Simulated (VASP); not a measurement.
# La3SbO3 (C2/m) in VASP: single point with r2SCAN

Aim: the single point of La3SbO3 with r2SCAN.

Everything below comes from runs of VASP 6.6.1. Logs are shortened: lines on timing, memory, paths and dates and some standing lists are left out, and cuts for length are marked.

### 1 The cell of the first run

The structure is monoclinic, space group C2/m (No. 12). Conventional cell: a = 13.894 Å, b = 4.123 Å, c = 12.377 Å, α = 90.00°, β = 118.63°, γ = 90.00°. La (site symmetry m) has 4 O at 2.39 to 2.72 Å within 3.2 Å. La (site symmetry m) has 4 O at 2.34 to 2.59 Å within 3.1 Å. La (site symmetry m) has 4 O at 2.33 to 2.46 Å within 3.1 Å. Within 4.7 Å of Sb (site symmetry m) lie 11 La at 3.35 to 4.66 Å and 10 O at 3.84 to 4.08 Å and 3 Sb at 4.12 to 4.16 Å. O (site symmetry m) has 4 La at 2.33 to 2.40 Å and 4 O at 2.90 to 3.11 Å within 3.2 Å. Within 3.2 Å of O (site symmetry m) lie 4 La at 2.34 to 2.72 Å and 2 O at 3.11 Å. Within 3.2 Å of O (site symmetry m) lie 4 La at 2.41 to 2.59 Å.

### 2 Single point, r2SCAN

POSCAR

```
La3SbO3
1.0
    6.9469250262     -2.0616522783     -0.0016673633
    6.9469250262      2.0616522783     -0.0016673633
   -5.9282267441      0.0000000000     10.8648790656
La Sb O
6 2 6
Direct
    0.3807871001      0.3807871001      0.0556260830
    0.6192128999      0.6192128999      0.9443739170
    0.3720438224      0.3720438224      0.6010042437
    0.6279561776      0.6279561776      0.3989957563
    0.8462208600      0.8462208600      0.2933477872
    0.1537791400      0.1537791400      0.7066522128
    0.8771384253      0.8771384253      0.8170973675
    0.1228615747      0.1228615747      0.1829026325
    0.8105463380      0.8105463380      0.0890988008
    0.1894536620      0.1894536620      0.9109011992
    0.5640115214      0.5640115214      0.7019683639
    0.4359884786      0.4359884786      0.2980316361
    0.8390987985      0.8390987985      0.4883110232
    0.1609012015      0.1609012015      0.5116889768
```

INCAR.step1

```
SYSTEM = La3SbO3
PREC = Accurate ; ENCUT = 520
ISMEAR = -1 ; SIGMA = 0.01
LREAL = .False. ; LASPH = .True.
NELM = 100 ; NBANDS = 69
GGA = PE ; ALGO = Normal
EDIFF = 1E-4 ; LWAVE = .True.
LCHARG = .False. ; KPAR = 4
```

INCAR.step2

```
SYSTEM = La3SbO3
PREC = Accurate ; ENCUT = 520
EDIFF = 1E-6 ; ISMEAR = -1
SIGMA = 0.01 ; LREAL = .False.
LASPH = .True. ; NELM = 100
ALGO = Normal ; ISIF = 2
LWAVE = .False. ; LCHARG = .False.
METAGGA = R2SCAN ; LMIXTAU = .True.
NBANDS = 69 ; ISTART = 1
KPAR = 4
```

KPOINTS

```
regular mesh
0
Gamma
  7 7 3
  0 0 0
```

Potentials or basis: VASP PAW PBE potentials, release 64 (La, Sb, O).

Launch:

```
$ cat potpaw_PBE.64/La/POTCAR potpaw_PBE.64/Sb/POTCAR potpaw_PBE.64/O/POTCAR > POTCAR
$ cp INCAR.step1 INCAR
$ mpirun -np 4 vasp_std > vasp.out
$ cp INCAR.step2 INCAR
$ mpirun -np 4 vasp_std > vasp.out
```

OUTCAR:

```text
SYSTEM = La3SbO3
   PREC = Accurate
   ENCUT = 520
   EDIFF = 1E-6
   ISMEAR = -1
   LREAL = .False.
   LASPH = .True.
   NELM = 100
   ISIF = 2
   METAGGA = R2SCAN
   ISTART = 1

 ion  position               nearest neighbor table
   1  0.381  0.381  0.056-  10 2.39   9 2.40   9 2.40  12 2.72   7 3.58   7 3.58   8 3.60   8 3.60

   2  0.619  0.619  0.944-   9 2.39  10 2.40  10 2.40  11 2.72   8 3.58   8 3.58   7 3.60   7 3.60

   3  0.372  0.372  0.601-  11 2.34  13 2.41  13 2.41  14 2.59   7 3.35   7 3.35
   4  0.628  0.628  0.399-  12 2.34  14 2.41  14 2.41  13 2.59   8 3.35   8 3.35
   5  0.846  0.846  0.293-   9 2.33  12 2.40  12 2.40  13 2.46   8 3.42   8 3.42
   6  0.154  0.154  0.707-  10 2.33  11 2.40  11 2.40  14 2.46   7 3.42   7 3.42
   7  0.877  0.877  0.817-   3 3.35   3 3.35   6 3.42   6 3.42   1 3.58   1 3.58   2 3.60   2 3.60

   8  0.123  0.123  0.183-   4 3.35   4 3.35   5 3.42   5 3.42   2 3.58   2 3.58   1 3.60   1 3.60

   9  0.811  0.811  0.089-   5 2.33   2 2.39   1 2.40   1 2.40
  10  0.189  0.189  0.911-   6 2.33   1 2.39   2 2.40   2 2.40
  11  0.564  0.564  0.702-   3 2.34   6 2.40   6 2.40   2 2.72
  12  0.436  0.436  0.298-   4 2.34   5 2.40   5 2.40   1 2.72
  13  0.839  0.839  0.488-   3 2.41   3 2.41   5 2.46   4 2.59
  14  0.161  0.161  0.512-   4 2.41   4 2.41   6 2.46   3 2.59

  LATTYP: Found a base centered monoclinic cell.
 ALAT       =    13.8938504526
 B/A-ratio  =     0.2967719115
 C/A-ratio  =     0.8908238503
 COS(beta)  =    -0.4791829256

  Lattice vectors:

 A1 = (   6.9469250262,  -2.0616522783,  -0.0016673633)
 A2 = (   6.9469250262,   2.0616522783,  -0.0016673633)
 A3 = (  -5.9282267441,   0.0000000000,  10.8648790656)

Analysis of symmetry for initial positions (statically):
=====================================================================
 Subroutine PRICEL returns:
 Original cell was already a primitive cell.

 Routine SETGRP: Setting up the symmetry group for a
 base centered monoclinic supercell.

 Subroutine GETGRP returns: Found  4 space group operations
 (whereof  4 operations were pure point group operations)
 out of a pool of  4 trial point group operations.

The static configuration has the point symmetry C_2h.

Analysis of symmetry for dynamics (positions and initial velocities):
=====================================================================
 Subroutine PRICEL returns:
 Original cell was already a primitive cell.

 Routine SETGRP: Setting up the symmetry group for a
 base centered monoclinic supercell.
[... 145 lines left out ...]
   EFERMI_NEDOS =   21; number of points for ismear=-14 and -15
   IALGO  =     38    algorithm
   IMIX   =      4    mixing-type and parameters
     AMIX     =   0.40;   BMIX     =  1.00
     AMIX_MAG =   1.60;   BMIX_MAG =  1.00
  volume/ion in A,a.u.               =      22.23       149.99
  Fermi-wavevector in a.u.,A,eV,Ry     =   1.164516  2.200616 18.450829  1.356098
  Thomas-Fermi vector in A             =   2.301053
   LORBIT       =      0    0 simple, 1 ext, 2 COOP (PROOUT), +10 PAW based schemes
   METAGGA = R2SCAN    functional components
   LHFCALC =     F    Hartree Fock is set to
   AEXX    =    0.0000 exact exchange contribution
   IVDW    =     0    specifies the selected vdW correction
   LEPSILON=     F    determine dielectric tensor
   LRPA    =     F    only Hartree local field effects (RPA)
 non-spin polarized calculation
  energy-cutoff  :      520.00
  volume of cell :      311.18
 maximum number of plane-waves:      8421
 NGX is ok and might be reduce to    54
   NGX = 27   NGY = 27   NGZ = 47

 number of electron     111.9999994 magnetization

 Free energy of the ion-electron system (eV)
  ---------------------------------------------------
  ext. energy  EPLUGINS =         0.00000000
  ---------------------------------------------------
  free energy    TOTEN  =      -309.40817444 eV

  energy without entropy =     -309.40817444  energy(sigma->0) =     -309.40817444

 E-fermi :   8.0371     XC(G=0): -10.3381

 val. band max:        7.7430626737   @ k =   0.0000   0.0000   0.0000
 cond. band min:       8.7397656993   @ k =  -0.4286   0.4286   0.0000
 fundamental gap:      0.9967030256
 Fermi energy:         8.0371484576

 k-point     1 :       0.0000    0.0000    0.0000
  band No.  band energies     occupation
      1     -26.2228      2.00000
      2     -26.1579      2.00000
      3     -26.0991      2.00000
      4     -26.0520      2.00000
      5     -25.9927      2.00000
      6     -25.9754      2.00000
[... 1693 lines left out ...]
     67      10.1124      0.00000
     68      10.1140      0.00000

 [... further k-points ...]

 [bands above 68 left out]

------------------------ aborting loop because EDIFF is reached ----------------------------------------

  FORCE on cell =-STRESS in cart. coord.  units (eV):
  Direction    XX          YY          ZZ          XY          YZ          ZX
  --------------------------------------------------------------------------------------
  -------------------------------------------------------------------------------------
  Total       -0.5188426     -0.5578320     -0.5355133      0.0000000      0.0000000     -0.0335107
  in kB       -2.6714076     -2.8721555     -2.7572416      0.0000000      0.0000000     -0.1725393
  external PRESSURE =      -2.7669349 kB  Pullay stress =       0.0000000 kB

 VOLUME and BASIS-vectors are now :
 -----------------------------------------------------------------------------
  energy-cutoff  :      520.00
  volume of cell :      311.18
      direct lattice vectors                 reciprocal lattice vectors
     6.946925026 -2.061652278 -0.001667363     0.071983717 -0.242523924  0.039276627
     6.946925026  2.061652278 -0.001667363     0.071983717  0.242523924  0.039276627
    -5.928226744  0.000000000 10.864879066     0.000022094  0.000000000  0.092051736

 POSITION                                       TOTAL-FORCE (eV/Angst)
 -----------------------------------------------------------------------------------
      4.96083      0.00000      0.60310        -0.038821      0.000000      0.002368
      3.00479      0.00000     10.25844         0.038821      0.000000     -0.002368
      1.60623      0.00000      6.52860         0.015414      0.000000     -0.004871
      6.35939      0.00000      4.33295        -0.015414      0.000000      0.004871
     10.01823      0.00000      3.18437         0.012017      0.000000     -0.004745
     -2.05261      0.00000      7.67718        -0.012017      0.000000      0.004745
      7.34289      0.00000      8.87474        -0.000043      0.000000     -0.000734
      0.62273      0.00000      1.98681         0.000043      0.000000      0.000734
     10.73341      0.00000      0.96534        -0.006495      0.000000      0.001250
     -2.76779      0.00000      9.89620         0.006495      0.000000     -0.001250
      3.67486      0.00000      7.62492        -0.010711      0.000000     -0.005976
      4.29076      0.00000      3.23662         0.010711      0.000000      0.005976
      8.76349      0.00000      5.30264         0.001358      0.000000     -0.006511
     -0.79787      0.00000      5.55890        -0.001358      0.000000      0.006511
 -----------------------------------------------------------------------------------
    total drift:                                0.000000     -0.000000     -0.000000

  FREE ENERGIE OF THE ION-ELECTRON SYSTEM (eV)
  ---------------------------------------------------
  free  energy   TOTEN  =      -309.4081744358 eV

  energy  without entropy=     -309.4081744358  energy(sigma->0) =     -309.40817444
```

OUTCAR.step1:

```text
SYSTEM = La3SbO3
   PREC = Accurate
   ENCUT = 520
   ISMEAR = -1
   LREAL = .False.
   LASPH = .True.
[... 1981 lines left out ...]
      4.29076      0.00000      3.23662        -0.002423      0.000000      0.012715
      8.76349      0.00000      5.30264         0.002778      0.000000     -0.009134
     -0.79787      0.00000      5.55890        -0.002778      0.000000      0.009134
 -----------------------------------------------------------------------------------
    total drift:                                0.000000     -0.000000     -0.000000

  FREE ENERGIE OF THE ION-ELECTRON SYSTEM (eV)
  ---------------------------------------------------
  free  energy   TOTEN  =      -107.2538798579 eV

  energy  without entropy=     -107.2538798579  energy(sigma->0) =     -107.25387986
```

Wall time 40 min (4 MPI ranks of Intel Xeon Platinum 8488C (Sapphire Rapids), shared host); peak memory 1.2 GiB.

Results:

```yaml
Free_energy: -309.4082 eV
Pressure: -0.3 GPa
Largest_force: 0.039 eV/Å
Band_gap_on_the_k_mesh: 1.00 eV (least direct gap 1.12 eV)
```

Forces in eV/Å, atoms in the order of the input:
```
La  -0.039  0.000  0.002
La   0.039  0.000 -0.002
La   0.015  0.000 -0.005
La  -0.015  0.000  0.005
La   0.012  0.000 -0.005
La  -0.012  0.000  0.005
Sb   0.000  0.000 -0.001
Sb   0.000  0.000  0.001
O   -0.006  0.000  0.001
O    0.006  0.000 -0.001
O   -0.011  0.000 -0.006
O    0.011  0.000  0.006
O    0.001  0.000 -0.007
O   -0.001  0.000  0.007
```

Levels at points of the mesh, in eV from the valence-band top:
```tsv
k point	band 52	band 53	band 54	band 55	band 56	band 57	band 58	band 59	band 60	band 61
(0.00, 0.00, 0.00)	-1.54	-1.37	-1.04	-0.12	0.00	1.37	1.51	1.52	1.66	1.82
```

Caveat: the PAW data sets were made with another functional, which shifts forces and pressure a little; spin-orbit coupling is left out, which moves the levels of the heavy elements.
